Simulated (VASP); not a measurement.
# TiBr2 (P-3m1) in VASP: single point with r2SCAN

Aim: the single point of TiBr2 with r2SCAN.

Program: VASP 6.6.1. These are calculated values, not measurements. Logs are shortened: lines on timing, memory, paths and dates and some standing lists are left out, and cuts for length are marked.

## (1) The cell of the first run

The structure is trigonal, space group P-3m1 (No. 164). Conventional cell: a = 3.529 Å, b = 3.529 Å, c = 6.835 Å, α = 90.00°, β = 90.00°, γ = 120.00°. Ti (site symmetry -3m) has 6 Br at 2.62 Å and 6 Ti at 3.53 Å within 3.6 Å. Within 3.6 Å of Br (site symmetry 3m) lie 3 Ti at 2.62 Å and 6 Br at 3.53 Å.

## (2) Single point, r2SCAN

POSCAR

```
TiBr2
1.0
    3.5285086664      0.0000000000      0.0000000000
   -1.7642543332      3.0557781426      0.0000000000
    0.0000000000      0.0000000000      6.8345542782
Ti Br
1 2
Direct
    0.0000000000      0.0000000000      0.0000000000
    0.3333333333      0.6666666667      0.2419092668
    0.6666666667      0.3333333333      0.7580907332
```

INCAR.step1

```
ALGO = Normal ; EDIFF = 1E-4
ENCUT = 520 ; GGA = PE
ISMEAR = 0 ; LASPH = True
LCHARG = False ; LREAL = False
LWAVE = True ; NBANDS = 20
NELM = 60 ; PREC = Accurate
SIGMA = 0.1
```

INCAR.step2

```
ALGO = Normal ; EDIFF = 1E-6
ENCUT = 520 ; ISIF = 2
ISMEAR = 0 ; ISTART = 1
LASPH = True ; LCHARG = False
LMIXTAU = True ; LREAL = False
LWAVE = False ; METAGGA = R2SCAN
NBANDS = 20 ; NELM = 60
PREC = Accurate ; SIGMA = 0.1
```

KPOINTS

```
k-points
0
Gamma
  12 12 6
```

Potentials or basis: VASP PAW PBE potentials, release 64 (Ti_sv, Br).

Launch:

```console
cat potpaw_PBE.64/Ti_sv/POTCAR potpaw_PBE.64/Br/POTCAR > POTCAR
cp INCAR.step1 INCAR
mpirun -np 1 vasp_std > vasp.out
cp INCAR.step2 INCAR
mpirun -np 1 vasp_std > vasp.out
```

OUTCAR:

```text
EDIFF = 1E-6
   ENCUT = 520
   ISIF = 2
   ISMEAR = 0
   ISTART = 1
   LASPH = True
   LREAL = False
   METAGGA = R2SCAN
   NELM = 60
   PREC = Accurate

 ion  position               nearest neighbor table
   1  0.000  0.000  0.000-   2 2.62   3 2.62   3 2.62   2 2.62   3 2.62   2 2.62
   2  0.333  0.667  0.242-   1 2.62   1 2.62   1 2.62
   3  0.667  0.333  0.758-   1 2.62   1 2.62   1 2.62

  LATTYP: Found a hexagonal cell.
 ALAT       =     3.5285086664
 C/A-ratio  =     1.9369526688

  Lattice vectors:

 A1 = (   3.5285086664,   0.0000000000,   0.0000000000)
 A2 = (  -1.7642543332,   3.0557781426,   0.0000000000)
 A3 = (   0.0000000000,   0.0000000000,   6.8345542782)

Analysis of symmetry for initial positions (statically):
=====================================================================
 Subroutine PRICEL returns:
 Original cell was already a primitive cell.

 Routine SETGRP: Setting up the symmetry group for a
 hexagonal supercell.

 Subroutine GETGRP returns: Found 12 space group operations
 (whereof 12 operations were pure point group operations)
 out of a pool of 24 trial point group operations.

The static configuration has the point symmetry D_3d.

Analysis of symmetry for dynamics (positions and initial velocities):
=====================================================================
 Subroutine PRICEL returns:
 Original cell was already a primitive cell.

 Routine SETGRP: Setting up the symmetry group for a
 hexagonal supercell.

 Subroutine GETGRP returns: Found 12 space group operations
 (whereof 12 operations were pure point group operations)
 out of a pool of 24 trial point group operations.

The dynamic configuration has the point symmetry D_3d.

 Subroutine INISYM returns: Found 12 space group operations
 (whereof 12 operations are pure point group operations),
 and found     1 'primitive' translations

----------------------------------------------------------------------------------------

                                     Primitive cell

  volume of cell :      73.6925

  direct lattice vectors                    reciprocal lattice vectors
     3.528508666  0.000000000  0.000000000     0.283405851  0.163624444  0.000000000
    -1.764254333  3.055778143  0.000000000     0.000000000  0.327248888  0.000000000
     0.000000000  0.000000000  6.834554278     0.000000000  0.000000000  0.146315321

  length of vectors
     3.528508666  3.528508666  6.834554278     0.327248888  0.327248888  0.146315321

  position of ions in fractional coordinates (direct lattice)
     0.000000000  0.000000000  0.000000000
     0.333333333  0.666666667  0.241909267
     0.666666667  0.333333333  0.758090733

  ion indices of the primitive-cell ions
   primitive index   ion index
                 1           1
                 2           2
                 3           3

----------------------------------------------------------------------------------------

 KPOINTS: k-points

Automatic generation of k-mesh.
 Grid dimensions read from file:
 generate k-points for:   12   12    6

 Generating k-lattice:

  Cartesian coordinates                     Fractional coordinates (reciprocal lattice)
     0.023617154  0.013635370  0.000000000     0.083333333  0.000000000  0.000000000
     0.000000000  0.027270741  0.000000000     0.000000000  0.083333333  0.000000000
     0.000000000  0.000000000  0.024385887     0.000000000  0.000000000  0.166666667

  Length of vectors
     0.027270741  0.027270741  0.024385887

  Shift w.r.t. Gamma in fractional coordinates (k-lattice)
     0.000000000  0.000000000  0.000000000

 Subroutine IBZKPT returns following result:
 ===========================================

 Found    100 irreducible k-points:

 Following reciprocal coordinates:
            Coordinates               Weight
  0.000000  0.000000  0.000000      1.000000
  0.083333  0.000000  0.000000      6.000000
  0.166667  0.000000  0.000000      6.000000
  0.250000  0.000000  0.000000      6.000000
  0.333333  0.000000  0.000000      6.000000
  0.416667  0.000000  0.000000      6.000000
[... 16 lines left out ...]
  0.166667  0.000000  0.166667      6.000000
  0.000000  0.166667  0.166667      6.000000
 [... further k-points ...]
   k-points           NKPTS =    100   k-points in BZ     NKDIM =    100   number of bands    NBANDS=     20
   number of dos      NEDOS =    301   number of ions     NIONS =      3
   total plane-waves  NPLWV =  42336
   dimension x,y,z NGX =    28 NGY =   28 NGZ =   54
   dimension x,y,z NGXF=    56 NGYF=   56 NGZF=  108
   ions per type =               1   2
   NGX,Y,Z   is equivalent  to a cutoff of  13.19, 13.19, 13.14 a.u.
   NGXF,Y,Z  is equivalent  to a cutoff of  26.38, 26.38, 26.27 a.u.
 SYSTEM =  unknown system
   PREC   = accura    normal or accurate (medium, high low for compatibility)
   ISTART =      1    job   : 0-new  1-cont  2-samecut
   ICHARG =      0    charge: 1-file 2-atom 10-const
   ISPIN  =      1    spin polarized calculation?
   LNONCOLLINEAR =      F non collinear calculations
   LSORBIT =      F    spin-orbit coupling
   LASPH  =      T    aspherical Exc in radial PAW
   ENCUT  =  520.0 eV  38.22 Ry    6.18 a.u.   6.56  6.56 12.71*2*pi/ulx,y,z
   NELM   =     60;   NELMIN=  2; NELMDL=  0     # of ELM steps
   EDIFF  = 0.1E-05   stopping-criterion for ELM
   LREAL  =      F    real-space projection
   EDIFFG = 0.1E-04   stopping-criterion for IOM
   NSW    =      0    number of steps for IOM
   IBRION =     -1    ionic relax: 0-MD 1-quasi-New 2-CG
   NFREE  =      0    steps in history (QN), initial steepest desc. (CG)
   ISIF   =      2    stress and relaxation
   ISYM   =      2    0-nonsym 1-usesym 2-fastsym
   POTIM  = 0.5000    time-step for ionic-motion
   TEBEG  =    0.0;   TEEND  =   0.0 temperature during run
   PSTRESS=    0.0 pullay stress
   NELECT =      26.0000    total number of electrons
   NUPDOWN=      -1.0000    fix difference up-down
   EMIN   =  10.00;   EMAX   =-10.00  energy-range for DOS
   EFERMI =   0.00;   METHOD = LEGACY
   ISMEAR =     0;   SIGMA  =   0.10  broadening in eV -4-tet -1-fermi 0-gaus
   EFERMI_NEDOS =   21; number of points for ismear=-14 and -15
   IALGO  =     38    algorithm
   IMIX   =      4    mixing-type and parameters
     AMIX     =   0.40;   BMIX     =  1.00
     AMIX_MAG =   1.60;   BMIX_MAG =  1.00
  volume/ion in A,a.u.               =      24.56       165.77
  Fermi-wavevector in a.u.,A,eV,Ry     =   1.156800  2.186035 18.207123  1.338186
  Thomas-Fermi vector in A             =   2.293417
   LORBIT       =      0    0 simple, 1 ext, 2 COOP (PROOUT), +10 PAW based schemes
   METAGGA = R2SCAN    functional components
   LHFCALC =     F    Hartree Fock is set to
   AEXX    =    0.0000 exact exchange contribution
   IVDW    =     0    specifies the selected vdW correction
   LEPSILON=     F    determine dielectric tensor
   LRPA    =     F    only Hartree local field effects (RPA)
 non-spin polarized calculation
 Gauss-broadening in eV      SIGMA  =   0.10
  energy-cutoff  :      520.00
  volume of cell :       73.69
 maximum number of plane-waves:      2042
 NGX is ok and might be reduce to    28
   NGX = 13   NGY = 13   NGZ = 25

 number of electron      26.0000001 magnetization

 Free energy of the ion-electron system (eV)
  ---------------------------------------------------
  ext. energy  EPLUGINS =         0.00000000
  ---------------------------------------------------
  free energy    TOTEN  =       -43.03169898 eV

  energy without entropy =      -43.01531704  energy(sigma->0) =      -43.02350801

 E-fermi :   5.1580     XC(G=0):  -9.7427

 val. band max:        5.1528827346   @ k =   0.0000   0.0833   0.1667
 cond. band min:       5.1617286855   @ k =   0.2500   0.2500   0.5000
 fundamental gap:      0.0088459509
 Fermi energy:         5.1580299403

 k-point     1 :       0.0000    0.0000    0.0000
  band No.  band energies     occupation
      1     -55.0553      2.00000
      2     -30.3004      2.00000
      3     -30.3004      2.00000
      4     -30.2857      2.00000
      5     -13.2468      2.00000
      6     -12.6792      2.00000
[... 12 lines left out ...]
     19       9.6043      0.00000
     20      13.3414      0.00000

 k-point     2 :       0.0833    0.0000    0.0000
  band No.  band energies     occupation
      1     -55.0548      2.00000
      2     -30.3067      2.00000
      3     -30.3018      2.00000
      4     -30.2841      2.00000
      5     -13.1938      2.00000
      6     -12.6525      2.00000
[... 12 lines left out ...]
     19      10.0514      0.00000
     20      13.2685      0.00000

 k-point     3 :       0.1667    0.0000    0.0000
  band No.  band energies     occupation
      1     -55.0534      2.00000
      2     -30.3239      2.00000
      3     -30.3057      2.00000
      4     -30.2800      2.00000
      5     -13.0443      2.00000
      6     -12.5783      2.00000
[... 12 lines left out ...]
     19      10.9463      0.00000
     20      12.7238      0.00000

 k-point     4 :       0.2500    0.0000    0.0000
  band No.  band energies     occupation
      1     -55.0514      2.00000
      2     -30.3474      2.00000
      3     -30.3109      2.00000
      4     -30.2743      2.00000
      5     -12.8274      2.00000
      6     -12.4737      2.00000
[... 12 lines left out ...]
     19      11.1529      0.00000
     20      11.7309      0.00000

 k-point     5 :       0.3333    0.0000    0.0000
  band No.  band energies     occupation
      1     -55.0495      2.00000
      2     -30.3707      2.00000
      3     -30.3162      2.00000
      4     -30.2686      2.00000
      5     -12.5921      2.00000
      6     -12.3664      2.00000
[... 12 lines left out ...]
     19      10.4702      0.00000
     20      11.3554      0.00000
[... 353 lines left out ...]
      6     -12.6773      2.00000
[... 12 lines left out ...]
     19      10.0859      0.00000
     20      12.9167      0.00000

 k-point    22 :       0.0000    0.0833    0.1667
  band No.  band energies     occupation
      1     -55.0548      2.00000
      2     -30.3067      2.00000
      3     -30.3018      2.00000
      4     -30.2842      2.00000
      5     -13.1739      2.00000
      6     -12.6768      2.00000
[... 12 lines left out ...]
     19      10.0722      0.00000
     20      12.8809      0.00000

 k-point    23 :       0.1667    0.0000    0.1667
  band No.  band energies     occupation
      1     -55.0534      2.00000
      2     -30.3239      2.00000
      3     -30.3056      2.00000
      4     -30.2800      2.00000
      5     -13.0243      2.00000
      6     -12.6020      2.00000
[... 12 lines left out ...]
     19      11.0233      0.00000
     20      12.4563      0.00000

 k-point    24 :       0.0000    0.1667    0.1667
  band No.  band energies     occupation
      1     -55.0534      2.00000
      2     -30.3239      2.00000
      3     -30.3056      2.00000
      4     -30.2800      2.00000
      5     -13.0271      2.00000
      6     -12.5987      2.00000
[... 12 lines left out ...]
     19      10.9021      0.00000
     20      12.4170      0.00000

 [... further k-points ...]

------------------------ aborting loop because EDIFF is reached ----------------------------------------

  FORCE on cell =-STRESS in cart. coord.  units (eV):
  Direction    XX          YY          ZZ          XY          YZ          ZX
  --------------------------------------------------------------------------------------
  -------------------------------------------------------------------------------------
  Total        0.0505844      0.0505844      0.0970365     -0.0000000      0.0000000      0.0000000
  in kB        1.0997746      1.0997746      2.1097081     -0.0000000      0.0000000      0.0000000
  external PRESSURE =       1.4364191 kB  Pullay stress =       0.0000000 kB

 VOLUME and BASIS-vectors are now :
 -----------------------------------------------------------------------------
  energy-cutoff  :      520.00
  volume of cell :       73.69
      direct lattice vectors                 reciprocal lattice vectors
     3.528508666  0.000000000  0.000000000     0.283405851  0.163624444  0.000000000
    -1.764254333  3.055778143  0.000000000     0.000000000  0.327248888  0.000000000
     0.000000000  0.000000000  6.834554278     0.000000000  0.000000000  0.146315321

 POSITION                                       TOTAL-FORCE (eV/Angst)
 -----------------------------------------------------------------------------------
      0.00000      0.00000      0.00000         0.000000      0.000000      0.000000
     -0.00000      2.03719      1.65334        -0.000000      0.000000      0.033339
      1.76425      1.01859      5.18121        -0.000000     -0.000000     -0.033339
 -----------------------------------------------------------------------------------
    total drift:                               -0.000000     -0.000000      0.000000

  FREE ENERGIE OF THE ION-ELECTRON SYSTEM (eV)
  ---------------------------------------------------
  free  energy   TOTEN  =       -43.0316989766 eV

  energy  without entropy=      -43.0153170354  energy(sigma->0) =      -43.02350801
```

Wall time 10 min (1 thread of Intel Xeon Platinum 8259CL at 2.50GHz (Skylake/Cascade Lake), shared host); peak memory 0.3 GiB.

What came out:

```yaml
Free_energy: -43.0317 eV
Pressure: 0.1 GPa
Largest_force: 0.033 eV/Å
Band_gap_on_the_k_mesh: zero (bands 13 and 14 overlap by 0.60 eV)
```

Forces in eV/Å, atoms in the order of the input:
```
Ti   0.000  0.000  0.000
Br   0.000  0.000  0.033
Br   0.000  0.000 -0.033
```

Stress tensor (GPa, compression positive):
```
0.11 0.00 0.00
0.00 0.11 0.00
0.00 0.00 0.21
```

Caveat: the PAW data sets were made with another functional, which shifts forces and pressure a little; semilocal functionals often make such compounds metallic where correlation or magnetic order opens a gap, which also shifts bond lengths.
